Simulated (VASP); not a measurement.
# Driving VASP from ASE on Bi2Se3 (Paraguanajuatite), part 2 of 4

Do ASE scripts that read Bi2Se3 (Paraguanajuatite) from different structure formats give one answer, and do several routes find one equilibrium volume? All runs use PBEsol. Left out of this account: 1 further run (fields: a reference on another mesh). The start is a cell from a database of measured crystal structures.

VASP 6.6.1; PBEsol; plane waves and PAW (Bi_d, Se).

So far. Step 2 (Total energy, forces and stress (PBEsol, through ASE)): The pressure is -0.30 GPa and the largest force 0.163 eV/Å, so the cell is not at a minimum at these settings.

**3. Total energy, forces and stress (PBEsol, through ASE), try 2**

System of this step: Bi2Se3 (Paraguanajuatite). The structure is trigonal, space group R-3m (No. 166). The conventional cell has a = 4.143 Å, b = 4.143 Å, c = 28.636 Å, α = 90.00°, β = 90.00°, γ = 120.00°. Nearest to Bi lie 6 Se at 2.85 to 3.07 Å. Nearest to Se lie 6 Bi at 3.07 Å. Nearest to Se lie 3 Bi at 2.85 Å. Farther neighbours and most contacts between anions are not listed.

The single point through ASE, with the structure read from a CIF with its space group. The file expands to the conventional cell of 15 atoms, on a 6×6×1 mesh.

File run.py:

```python
import numpy as np
from ase.calculators.vasp import Vasp
from ase.io import read
from ase.dft.bandgap import bandgap

atoms = read('Bi2Se3.cif')

calc = Vasp(
    xc='pbesol',
    pp='PBE',
    prec='Accurate',
    encut=400,
    ediff=1e-06,
    nelm=100,
    ismear=-1,
    sigma=0.05,
    lreal=False,
    algo='Normal',
    nbands=89,
    lorbit=11,
    lwave=False,
    lcharg=False,
    kpar=4,
    isif=2,
    pp_version='64',
    setups={'Bi': '_d', 'Se': ''},
    kpts=(6, 6, 1),
    gamma=True,
    txt='vasp.out',
)
atoms.calc = calc

print("energy (eV):", round(atoms.get_potential_energy(), 6))
print("Fermi level (eV):", round(calc.get_fermi_level(), 4))
print("forces (eV/A):")
print(np.round(atoms.get_forces(), 4))
print("stress (GPa, Voigt, tension positive):", np.round(atoms.get_stress() * 160.21766, 3))
gap, p1, p2 = bandgap(calc, direct=False)
print("gap on the mesh (eV):", round(gap, 4))
```

File Bi2Se3.cif:

```cif
data_Bi2Se3
_cell_length_a 4.14300000
_cell_length_b 4.14300000
_cell_length_c 28.63600000
_cell_angle_alpha 90.00000000
_cell_angle_beta 90.00000000
_cell_angle_gamma 120.00000000
_space_group_name_H-M_alt 'R-3m'
_space_group_name_Hall '-R 3 2"'
_space_group_IT_number 166
loop_
_space_group_symop_operation_xyz
'x,y,z'
'-x,-y,-z'
'-y,x-y,z'
'y,-x+y,-z'
'-x+y,-x,z'
'x-y,x,-z'
'y,x,-z'
'-y,-x,z'
'x-y,-y,-z'
'-x+y,y,z'
'-x,-x+y,-z'
'x,x-y,z'
'x+2/3,y+1/3,z+1/3'
'-x+2/3,-y+1/3,-z+1/3'
'-y+2/3,x-y+1/3,z+1/3'
'y+2/3,-x+y+1/3,-z+1/3'
'-x+y+2/3,-x+1/3,z+1/3'
'x-y+2/3,x+1/3,-z+1/3'
'y+2/3,x+1/3,-z+1/3'
'-y+2/3,-x+1/3,z+1/3'
'x-y+2/3,-y+1/3,-z+1/3'
'-x+y+2/3,y+1/3,z+1/3'
'-x+2/3,-x+y+1/3,-z+1/3'
'x+2/3,x-y+1/3,z+1/3'
'x+1/3,y+2/3,z+2/3'
'-x+1/3,-y+2/3,-z+2/3'
'-y+1/3,x-y+2/3,z+2/3'
'y+1/3,-x+y+2/3,-z+2/3'
'-x+y+1/3,-x+2/3,z+2/3'
'x-y+1/3,x+2/3,-z+2/3'
'y+1/3,x+2/3,-z+2/3'
'-y+1/3,-x+2/3,z+2/3'
'x-y+1/3,-y+2/3,-z+2/3'
'-x+y+1/3,y+2/3,z+2/3'
'-x+1/3,-x+y+2/3,-z+2/3'
'x+1/3,x-y+2/3,z+2/3'
loop_
_atom_site_label
_atom_site_type_symbol
_atom_site_symmetry_multiplicity
_atom_site_Wyckoff_symbol
_atom_site_fract_x
_atom_site_fract_y
_atom_site_fract_z
_atom_site_occupancy
Bi1 Bi 6 c 0.3333333333 0.6666666667 0.0674666667 1
Se1 Se 3 a 0.0000000000 0.0000000000 0.0000000000 1
Se2 Se 6 c 0.0000000000 0.0000000000 0.2117000000 1
```

PAW data sets: Bi_d and Se (PBE family, release 64).

Started as:

```bash
export ASE_VASP_COMMAND="mpirun -np 4 vasp_std"
python run.py
```

What it wrote:

```text
energy (eV): -66.14168
Fermi level (eV): 4.8919
forces (eV/A):
[[-0.     -0.     -0.191 ]
 [ 0.      0.      0.191 ]
 [ 0.     -0.     -0.191 ]
 [ 0.      0.      0.191 ]
 [-0.     -0.     -0.191 ]
 [ 0.      0.      0.191 ]
 [ 0.      0.     -0.    ]
 [ 0.      0.     -0.    ]
 [ 0.      0.     -0.    ]
 [-0.     -0.     -0.0995]
 [ 0.      0.      0.0995]
 [-0.      0.     -0.0995]
 [-0.      0.      0.0995]
 [-0.     -0.     -0.0995]
 [ 0.      0.      0.0995]]
stress (GPa, Voigt, tension positive): [0.35  0.35  0.328 0.    0.    0.   ]
gap on the mesh (eV): 0.1418
```

Run time: 57 s. Hardware: 4 MPI ranks of Intel Xeon Platinum 8488C (Sapphire Rapids), shared host; peak memory 1.8 GiB.

The INCAR that ASE wrote:

```
ENCUT = 400.000000
SIGMA = 0.050000
EDIFF = 1.00e-06
ALGO = Normal
GGA = PS
PREC = Accurate
ISIF = 2
ISMEAR = -1
KPAR = 4
LORBIT = 11
NBANDS = 89
NELM = 100
LCHARG = .FALSE.
LWAVE = .FALSE.
LREAL = .FALSE.
```

ASE turned this into the KPOINTS:

```
KPOINTS created by Atomic Simulation Environment
0
Gamma
6 6 1
0 0 0
```

vasp.out:

```text
[banner, memory and clock lines left out]
running    4 mpi-ranks, on    1 nodes
 distrk:  each k-point on    1 cores,    4 groups
 distr:  one band on    1 cores,    1 groups

 POSCAR found type information on POSCAR BiSe
 POSCAR found :  2 types and      15 ions
 [... a notice as in an earlier step ...]

 LDA part: xc-table for (Slater+PW92), standard interpolation
 POSCAR, INCAR and KPOINTS ok, starting setup
 FFT: planning ... GRIDC
 FFT: planning ... GRID_SOFT
 FFT: planning ... GRID
 WAVECAR not read
 entering main loop
       N       E                     dE             d eps       ncg     rms          rms(c)
DAV:   1     0.143518853757E+04    0.14352E+04   -0.57919E+04  1246   0.140E+03
DAV:   2     0.144582468299E+03   -0.12906E+04   -0.12435E+04  1310   0.397E+02
DAV:   3    -0.548500358235E+02   -0.19943E+03   -0.19053E+03  1528   0.176E+02
DAV:   4    -0.677330251212E+02   -0.12883E+02   -0.12619E+02  1412   0.447E+01
DAV:   5    -0.683364110457E+02   -0.60339E+00   -0.60059E+00  1682   0.918E+00    0.869E+00
DAV:   6    -0.661416721041E+02    0.21947E+01   -0.38082E+00  1610   0.761E+00    0.543E+00
DAV:   7    -0.661377211456E+02    0.39510E-02   -0.12264E+00  1586   0.281E+00    0.242E+00
DAV:   8    -0.661455559210E+02   -0.78348E-02   -0.17700E-01  1515   0.139E+00    0.737E-01
DAV:   9    -0.661423985659E+02    0.31574E-02   -0.10444E-02  1498   0.515E-01    0.232E-01
DAV:  10    -0.661429736461E+02   -0.57508E-03   -0.70699E-03  1411   0.223E-01    0.795E-02
DAV:  11    -0.661430337821E+02   -0.60136E-04   -0.51404E-04  1618   0.821E-02    0.476E-02
DAV:  12    -0.661430740931E+02   -0.40311E-04   -0.15121E-04  1555   0.333E-02    0.187E-02
DAV:  13    -0.661430737472E+02    0.34587E-06   -0.19596E-05  1651   0.241E-02    0.630E-03
DAV:  14    -0.661430734627E+02    0.28448E-06   -0.28129E-06  1161   0.598E-03
   1 F= -.66143073E+02 E0= -.66141680E+02  d E =-.278703E-02
```

OUTCAR, selected parts (step 3):

```text
  LATTYP: Found a hexagonal cell.
 ALAT       =     4.1430000000
 C/A-ratio  =     6.9118995897

The static configuration has the point symmetry D_3d.

 Found      7 irreducible k-points:

   k-points           NKPTS =      7   k-points in BZ     NKDIM =      7   number of bands    NBANDS=     89

   dimension x,y,z NGX =    28 NGY =   28 NGZ =  192
   dimension x,y,z NGXF=    56 NGYF=   56 NGZF=  384

   ENCUT  =  400.0 eV  29.40 Ry    5.42 a.u.   6.76  6.76 46.70*2*pi/ulx,y,z

   NELECT =     144.0000    total number of electrons

 E-fermi :   4.8919

 k-point     1 :       0.0000    0.0000    0.0000
  band No.  band energies     occupation
    ...
     68       3.6247      2.00000
     69       3.6247      2.00000
     70       4.4391      1.99977
     71       4.4391      1.99977
     72       4.8209      1.61108
     73       4.9627      0.39075
     74       5.3267      0.00033
     75       5.3267      0.00033
     76       6.1852      0.00000
     77       6.1852      0.00000
    ...

 k-point     2 :       0.1667    0.0000    0.0000
  band No.  band energies     occupation
    ...
     68       3.7764      2.00000
     69       3.9551      2.00000
     70       4.1838      2.00000
     71       4.3855      1.99992
     72       4.4217      1.99984
     73       5.7343      0.00000
     74       5.7710      0.00000
     75       6.1371      0.00000
     76       6.4743      0.00000
     77       6.5559      0.00000
    ...

  Total       -0.9297093     -0.9297093     -0.8713807      0.0000000     -0.0000000     -0.0000000
  in kB       -3.4993300     -3.4993300     -3.2797872      0.0000000     -0.0000000     -0.0000000
  external PRESSURE =      -3.4261491 kB  Pullay stress =       0.0000000 kB

  energy-cutoff  :      400.00
  volume of cell :      425.67
      direct lattice vectors                 reciprocal lattice vectors
     4.143000000  0.000000000  0.000000000     0.241370987  0.139355604  0.000000000
    -2.071500000  3.587943248  0.000000000     0.000000000  0.278711209  0.000000000
     0.000000000  0.000000000 28.636000000     0.000000000  0.000000000  0.034921078

 POSITION                                       TOTAL-FORCE (eV/Angst)
 -----------------------------------------------------------------------------------
     -0.00000      2.39196      1.93198        -0.000000     -0.000000     -0.190987
      2.07150      1.19598     26.70402         0.000000      0.000000      0.190987
      4.14300      0.00000     11.47731         0.000000     -0.000000     -0.190987
      0.00000      2.39196      7.61336         0.000000      0.000000      0.190987
      2.07150      1.19598     21.02264        -0.000000     -0.000000     -0.190987
     -2.07150      3.58794     17.15869         0.000000      0.000000      0.190987
      0.00000      0.00000      0.00000         0.000000      0.000000     -0.000000
      2.07150      1.19598      9.54533         0.000000      0.000000     -0.000000
      0.00000      2.39196     19.09067         0.000000      0.000000     -0.000000
      0.00000      0.00000      6.06224        -0.000000     -0.000000     -0.099515
      0.00000      0.00000     22.57376         0.000000      0.000000      0.099515
      2.07150      1.19598     15.60757        -0.000000      0.000000     -0.099515
      2.07150      1.19598      3.48309        -0.000000      0.000000      0.099515
      0.00000      2.39196     25.15291        -0.000000     -0.000000     -0.099515
      0.00000      2.39196     13.02843         0.000000      0.000000      0.099515
 -----------------------------------------------------------------------------------
    total drift:                               -0.000000      0.000000      0.000000

  FREE ENERGIE OF THE ION-ELECTRON SYSTEM (eV)
  ---------------------------------------------------
  free  energy   TOTEN  =       -66.1430734627 eV

  energy  without entropy=      -66.1402864316  energy(sigma->0) =      -66.14167995

 total charge
# of ion       s       p       d       tot
------------------------------------------
    1        1.610   1.071   9.962  12.643
    2        1.610   1.071   9.962  12.643
    3        1.610   1.071   9.962  12.643
    4        1.610   1.071   9.962  12.643
    5        1.610   1.071   9.962  12.643
    6        1.610   1.071   9.962  12.643
    7        1.474   2.305   0.021   3.800
    8        1.474   2.305   0.021   3.800
    9        1.474   2.305   0.021   3.800
   10        1.493   2.251   0.023   3.767
   11        1.493   2.251   0.023   3.767
   12        1.493   2.251   0.023   3.767
   13        1.493   2.251   0.023   3.767
   14        1.493   2.251   0.023   3.767
   15        1.493   2.251   0.023   3.767
--------------------------------------------------
tot         23.041  26.845  59.975 109.860

[... 1 part as in an earlier step ...]

[... 7 further parts left out ...]
```

This step gave:

- SCF cycles: 14
- electrons: 144
- bands: 89
- irreducible k-points: 7
- free energy (TOTEN): -66.1431 eV
- energy at zero smearing: -66.1417 eV
- Fermi energy: 4.892 eV
- pressure: -0.3426 GPa
- gap on the k-mesh: 0.1418 eV
- least direct gap on the k-mesh: 0.1418 eV

Force by atom:

```tsv
atom	x (eV/Å)	y (eV/Å)	z (eV/Å)	size
Bi1	0.000	0.000	-0.191	0.191
Bi2	0.000	0.000	0.191	0.191
Bi3	0.000	0.000	-0.191	0.191
Bi4	0.000	0.000	0.191	0.191
Bi5	0.000	0.000	-0.191	0.191
Bi6	0.000	0.000	0.191	0.191
Se7	0.000	0.000	0.000	0.000
Se8	0.000	0.000	0.000	0.000
Se9	0.000	0.000	0.000	0.000
Se10	0.000	0.000	-0.100	0.100
Se11	0.000	0.000	0.100	0.100
Se12	0.000	0.000	-0.100	0.100
Se13	0.000	0.000	0.100	0.100
Se14	0.000	0.000	-0.100	0.100
Se15	0.000	0.000	0.100	0.100
```

The energy lies -0.48 meV an atom from the first script, since this cell and mesh sample the zone at other points.

[end of part 2 of 4]

[Lines on the potential files, build, host, timing and source positions are cut from VASP's logs without a mark.]

[Logs are printed without paths, hosts, clocks, repeated set-up lines and the standing remarks that a program may print on its own settings, such as how far it seeks lower states.]

[Hosts, paths, dates, database ids (printed as entryN), source tags and the programs' standing remarks are cut or masked in the printed files.]

[A measured line is paired with the nearest computed mode of its activity, which favours agreement.]

[In band tables of VASP the shares of atoms and orbitals are scaled to a sum of 1 inside the atoms' spheres.]
